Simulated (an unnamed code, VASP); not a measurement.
# KLuS2 (R-3m) in two plane-wave programs, part 2 of 2

Wanted: the spread between two codes on one cell, functional and k mesh. The cell is taken from a series of runs on this material, whose earlier steps may have relaxed, scaled, displaced or heated it; both programs get it as it stands.

VASP 6.6.1 and the unnamed code.

So far: Set-up; the unnamed code: single point, PBE0 form with 19.6 % exact exchange.

**3. VASP: single point, PBE0 form with 19.6 % exact exchange**

Level of this step: PBE0 form with an exact-exchange share of 0.196, 4f electrons in the core; plane waves and PAW (K_sv, Lu_3, S) (VASP).

The same cell, functional and mesh now go to VASP, with its own data sets.

Lines of VASP's logs that name or quote its potential files are left out.

The run reads the wave functions of an earlier VASP run, which isn't shown here.

The input, INCAR:

```
SYSTEM = KLuS2
PREC = Accurate
ENCUT = 400
EDIFF = 1E-06
NELM = 100
ISMEAR = 0
SIGMA = 0.01
LREAL = .FALSE.
ALGO = Normal
LHFCALC = .TRUE.
AEXX = 0.196
GGA = PE
LASPH = .TRUE.
NBANDS = 21
PRECFOCK = Fast
LORBIT = 11
LWAVE = .FALSE.
LCHARG = .FALSE.
KPAR = 4
NCORE = 2
ISIF = 2
```

The input, POSCAR:

```
KLuS2
1.0
   -1.9554367025      3.3869157200      0.0000000075
   -3.9108734075      0.0000000000      0.0000000000
   -1.9554367050      1.1289718900      7.2346532000
K Lu S
1 1 2
Direct
    0.0000000000      0.0000000000      0.0000000000
    0.5000000000      0.5000000000      0.5000000000
    0.2341200000      0.2341200000      0.2976500000
    0.7658800000      0.7658800000      0.7023500000
```

The input, KPOINTS:

```
Automatic mesh
0
Gamma
4 4 2
0 0 0
```

PAW data sets: K_sv, Lu_3 and S (PBE family, release 64).

Started as:

```console
mpirun -np 8 vasp_std
```

Numbers of over 12 decimals in the logs are rounded to 6 here.

Output:

```text
[banner, memory and clock lines left out]
running    8 mpi-ranks, on    1 nodes
 distrk:  each k-point on    2 cores,    4 groups
 distr:  one band on    2 cores,    1 groups

 POSCAR found type information on POSCAR K LuS
 POSCAR found :  3 types and       4 ions
 LDA part: xc-table for (Slater+PW92), standard interpolation
|                                                                             |
|           W    W    AA    RRRRR   N    N  II  N    N   GGGG   !!!           |
|           W    W   A  A   R    R  NN   N  II  NN   N  G    G  !!!           |
|           W    W  A    A  R    R  N N  N  II  N N  N  G       !!!           |
|           W WW W  AAAAAA  RRRRR   N  N N  II  N  N N  G  GGG   !            |
|           WW  WW  A    A  R   R   N   NN  II  N   NN  G    G                |
|           W    W  A    A  R    R  N    N  II  N    N   GGGG   !!!           |
|                                                                             |
|     Your reciprocal lattice and k-lattice belong to different lattice       |
|     classes:                                                                |
|                                                                             |
|        The reciprocal lattice is rhombohedral (trigonal),                   |
|        whereas your k-lattice is base-centered monoclinic.                  |
|                                                                             |
|     Results are often still useful ...                                      |
|                                                                             |

 found WAVECAR, reading the header
 POSCAR, INCAR and KPOINTS ok, starting setup
 FFT: planning ... GRIDC
 FFT: planning ... GRID_SOFT
 FFT: planning ... GRID
 reading WAVECAR
 the WAVECAR file was read successfully
 initial charge from wavefunction
 entering main loop
       N       E                     dE             d eps       ncg     rms          rms(c)
DAV:   1    -0.288678351789E+02   -0.28868E+02   -0.37192E+01   971   0.811E+00    0.109E+01
DAV:   2    -0.255122604903E+02    0.33556E+01   -0.26590E+01   953   0.264E+00    0.110E+01
DAV:   3    -0.251149798087E+02    0.39728E+00   -0.31968E+01  1088   0.336E+00    0.760E+00
DAV:   4    -0.276158802743E+02   -0.25009E+01   -0.23031E+01   854   0.770E-01    0.930E+01
DAV:   5    -0.251110706833E+02    0.25048E+01   -0.41872E+01  1059   0.448E+00    0.377E+01
DAV:   6    -0.251782666818E+02   -0.67196E-01   -0.24464E-03   860   0.498E-01    0.225E+01
DAV:   7    -0.487030966738E+02   -0.23525E+02   -0.20302E+02  1080   0.445E-01    0.775E+01
DAV:   8    -0.249244122081E+02    0.23779E+02   -0.10108E+02   886   0.152E+01    0.426E+01
DAV:   9    -0.251779569025E+02   -0.25354E+00   -0.33773E-01   952   0.118E+00    0.255E+01
DAV:  10    -0.251773473597E+02    0.60954E-03   -0.19778E-02   912   0.842E-01    0.152E+01
DAV:  11    -0.251773438780E+02    0.34817E-05   -0.37543E-03  1030   0.393E-01    0.903E+00
DAV:  12    -0.251773906446E+02   -0.46767E-04   -0.54005E-04  1016   0.116E-01    0.540E+00
DAV:  13    -0.251773946931E+02   -0.40485E-05   -0.98408E-05  1072   0.653E-02    0.324E+00
DAV:  14    -0.251774017477E+02   -0.70546E-05   -0.26336E-05  1096   0.319E-02    0.194E+00
DAV:  15    -0.251774063223E+02   -0.45746E-05   -0.48824E-06   872   0.139E-02    0.117E+00
DAV:  16    -0.251774090751E+02   -0.27528E-05   -0.14325E-06   598   0.109E-02    0.700E-01
DAV:  17    -0.251774106996E+02   -0.16245E-05   -0.60603E-07   536   0.136E-02    0.420E-01
DAV:  18    -0.251774116991E+02   -0.99954E-06   -0.54665E-07   491   0.125E-02
   1 F= -.25177412E+02 E0= -.25177412E+02  d E =-.364181E-51
```

Hardware: 8 MPI ranks of Intel Xeon 6975P-C (Granite Rapids), shared host.

OUTCAR, selected parts (step 3):

```text
ion  position               nearest neighbor table
   1  0.000  0.000  0.000-   4 3.12   3 3.12   3 3.12   4 3.12   3 3.12   4 3.12
   2  0.500  0.500  0.500-   3 2.69   4 2.69   3 2.69   4 2.69   4 2.69   3 2.69
   3  0.234  0.234  0.298-   2 2.69   2 2.69   2 2.69   1 3.12   1 3.12   1 3.12
   4  0.766  0.766  0.702-   2 2.69   2 2.69   2 2.69   1 3.12   1 3.12   1 3.12

  LATTYP: Found a trigonal (rhomboedric) cell.
 ALAT       =     7.5788203010
 COS(alpha) =     0.8668582376

 Subroutine GETGRP returns: Found  4 space group operations
 (whereof  4 operations were pure point group operations)

The static configuration has the point symmetry C_2h.

 Found     14 irreducible k-points:

   k-points           NKPTS =     14   k-points in BZ     NKDIM =     32   number of bands    NBANDS=     21

   dimension x,y,z NGX =    28 NGY =   28 NGZ =   50
   dimension x,y,z NGXF=    56 NGYF=   56 NGZF=  100

   ENCUT  =  400.0 eV  29.40 Ry    5.42 a.u.   6.38  6.38 12.36*2*pi/ulx,y,z

   NELECT =      30.0000    total number of electrons

 k-points in reciprocal lattice and weights: Automatic mesh
   0.00000000  0.00000000  0.00000000       0.031
   0.25000000  0.00000000  0.00000000       0.125
   0.50000000  0.00000000  0.00000000       0.062
   0.25000000  0.25000000  0.00000000       0.062
   0.50000000  0.25000000 -0.00000000       0.125
  -0.25000000  0.25000000  0.00000000       0.062
   0.50000000  0.50000000  0.00000000       0.031
  -0.00000000  0.00000000  0.50000000       0.031
   0.25000000  0.00000000  0.50000000       0.125
[...]
-0.25000000  0.25000000  0.50000000       0.062
   0.50000000  0.50000000  0.50000000       0.031

  exchange ACFDT corr.  =         0.00000000  see jH, gK, PRB 81, 115126

 average (electrostatic) potential at core
       1 -30.0748       2 -28.5675       3 -84.4690       4 -84.4690

 E-fermi :   1.3325

 k-point     1 :       0.0000    0.0000    0.0000
  band No.  band energies     occupation
    ...
     11      -0.5580      2.00000
     12      -0.5579      2.00000
     13       0.8380      2.00000
     14       1.2271      2.00000
     15       1.2276      2.00000
     16       6.3519      0.00000
     17       6.5113      0.00000
     18       6.5113      0.00000
     19       6.5977      0.00000
     20       8.2973      0.00000
    ...

 k-point     2 :       0.2500    0.0000    0.0000
  band No.  band energies     occupation
    ...
     11      -1.1988      2.00000
     12      -0.6740      2.00000
     13      -0.4095      2.00000
     14       0.6085      2.00000
     15       0.7227      2.00000
     16       5.7936      0.00000
     17       7.3331      0.00000
     18       7.6607      0.00000
     19       7.9528      0.00000
     20       8.7073      0.00000
    ...

 k-point     3 :       0.5000    0.0000    0.0000
  band No.  band energies     occupation
    ...
     11      -1.4357      2.00000
     12      -0.4245      2.00000
     13      -0.3471      2.00000
     14      -0.1674      2.00000
     15       0.2237      2.00000
     16       5.3538      0.00000
     17       7.5059      0.00000
     18       8.3132      0.00000
     19       8.8044      0.00000
     20       9.5726      0.00000
    ...

  Total        0.9623773      0.9633181      0.7607736      0.0008148     -0.0013282      0.0023005
  in kB       16.0901493     16.1058793     12.7195035      0.0136226     -0.0222062      0.0384627
  external PRESSURE =      14.9718440 kB  Pullay stress =       0.0000000 kB

  energy-cutoff  :      400.00
  volume of cell :       95.83
      direct lattice vectors                 reciprocal lattice vectors
    -1.955436702  3.386915720  0.000000007     0.000000000  0.295253878 -0.046074541
    -3.910873408  0.000000000  0.000000000    -0.255697359 -0.147626939 -0.046074542
    -1.955436705  1.128971890  7.234653200     0.000000000 -0.000000000  0.138223626

 POSITION                                       TOTAL-FORCE (eV/Angst)
 -----------------------------------------------------------------------------------
      0.00000      0.00000      0.00000         0.000000      0.000000      0.000000
     -3.91087      2.25794      3.61733         0.000000     -0.000000      0.000000
     -1.95546      1.12898      2.15339        -0.000307      0.000177      0.134274
     -5.86629      3.38690      5.08126         0.000307     -0.000177     -0.134274
 -----------------------------------------------------------------------------------
    total drift:                                0.000004      0.000006      0.000008

  FREE ENERGIE OF THE ION-ELECTRON SYSTEM (eV)
  ---------------------------------------------------
  free  energy   TOTEN  =       -25.1774116991 eV

  energy  without entropy=      -25.1774116991  energy(sigma->0) =      -25.17741170

 total charge
# of ion       s       p       d       tot
------------------------------------------
    1        1.963   5.620   0.035   7.618
    2        0.346   6.643   0.910   7.899
    3        1.312   2.501   0.000   3.813
    4        1.312   2.501   0.000   3.813
--------------------------------------------------
tot          4.932  17.266   0.945  23.143

[... 3 further parts left out ...]
```

The data set Lu_3 holds the 4f electrons frozen in the core, so no f bands or f moments appear. The k-mesh is coarse for unscreened exact exchange, which converges slowly with it.

**4. Side by side**

Known differences besides the potentials themselves: exact exchange at q = 0 is treated differently, which shows on coarse meshes; VASP keeps PBE cores, the unnamed code makes them for the functional; fixed occupations in the unnamed code, narrow Gaussian smearing in VASP; the data sets hold 46 valence electrons in the unnamed code (on its default PAW (the set named soft_2) files) and 30 in VASP; the cutoff is 420 eV in the unnamed code and 400 eV in VASP; VASP takes a coarser grid for exact exchange (PRECFOCK = Fast). Total energies have different zeros and are not compared.

Compared:

```tsv
quantity	unnamed code	VASP	difference
gap on the k mesh (eV)	3.546	3.621	-0.075
```

Forces (eV/Å; atoms numbered as in POSCAR):

```tsv
atom	unnamed code x, y, z	VASP x, y, z
K1	0.000, 0.000, 0.000	0.000, 0.000, 0.000
Lu2	0.000, 0.000, 0.000	0.000, 0.000, 0.000
S3	0.000, 0.000, -0.002	0.000, 0.000, 0.134
S4	0.000, 0.000, 0.002	0.000, 0.000, -0.134
```

The forces differ by 56 meV/Å r.m.s., where the r.m.s. force is 0.001 eV/Å in the unnamed code and 0.055 eV/Å in VASP: the atoms lie near their places of rest in the unnamed code, so a percentage would say little (all taken over all components). A gap on the mesh is an upper bound, since the band edges may lie between its points. VASP's last cycles still show a density residual of 4e-02, so its state may not be settled.

**5. Outcome**

```yaml
r_m_s_force_difference_single_point_pbe0_form_with_19p6_exact_exchange: 56 meV/Å
difference_in_gap_on_the_k_mesh_single_point_pbe0_form_with_19p6_exact_exchange: -0.075 eV
```

The r.m.s. force difference is 56 meV/Å (single point, PBE0 form with 19.6 % exact exchange), beyond the 12 meV/Å picked in this series as the mark of a large difference. The data sets hold unlike numbers of valence electrons (46 in the unnamed code and 30 in VASP), so part of the differences may come from the potentials. What causes the difference of the single point, PBE0 form with 19.6 % exact exchange pair stays open here. Such differences can come from data sets, numerical settings and the points named under the comparisons, not from the functional's error against experiment.

[Lines on the potential files, build, host, timing and source positions are cut from VASP's logs without a mark.]

[Logs are printed without paths, hosts, clocks, repeated set-up lines and the standing remarks that a program may print on its own settings, such as how far it seeks lower states.]

[Hosts, paths, dates, database ids (printed as entryN), source tags and the programs' standing remarks are cut or masked in the printed files.]

[VASP runs that did not converge can be left out without a line of their own.]
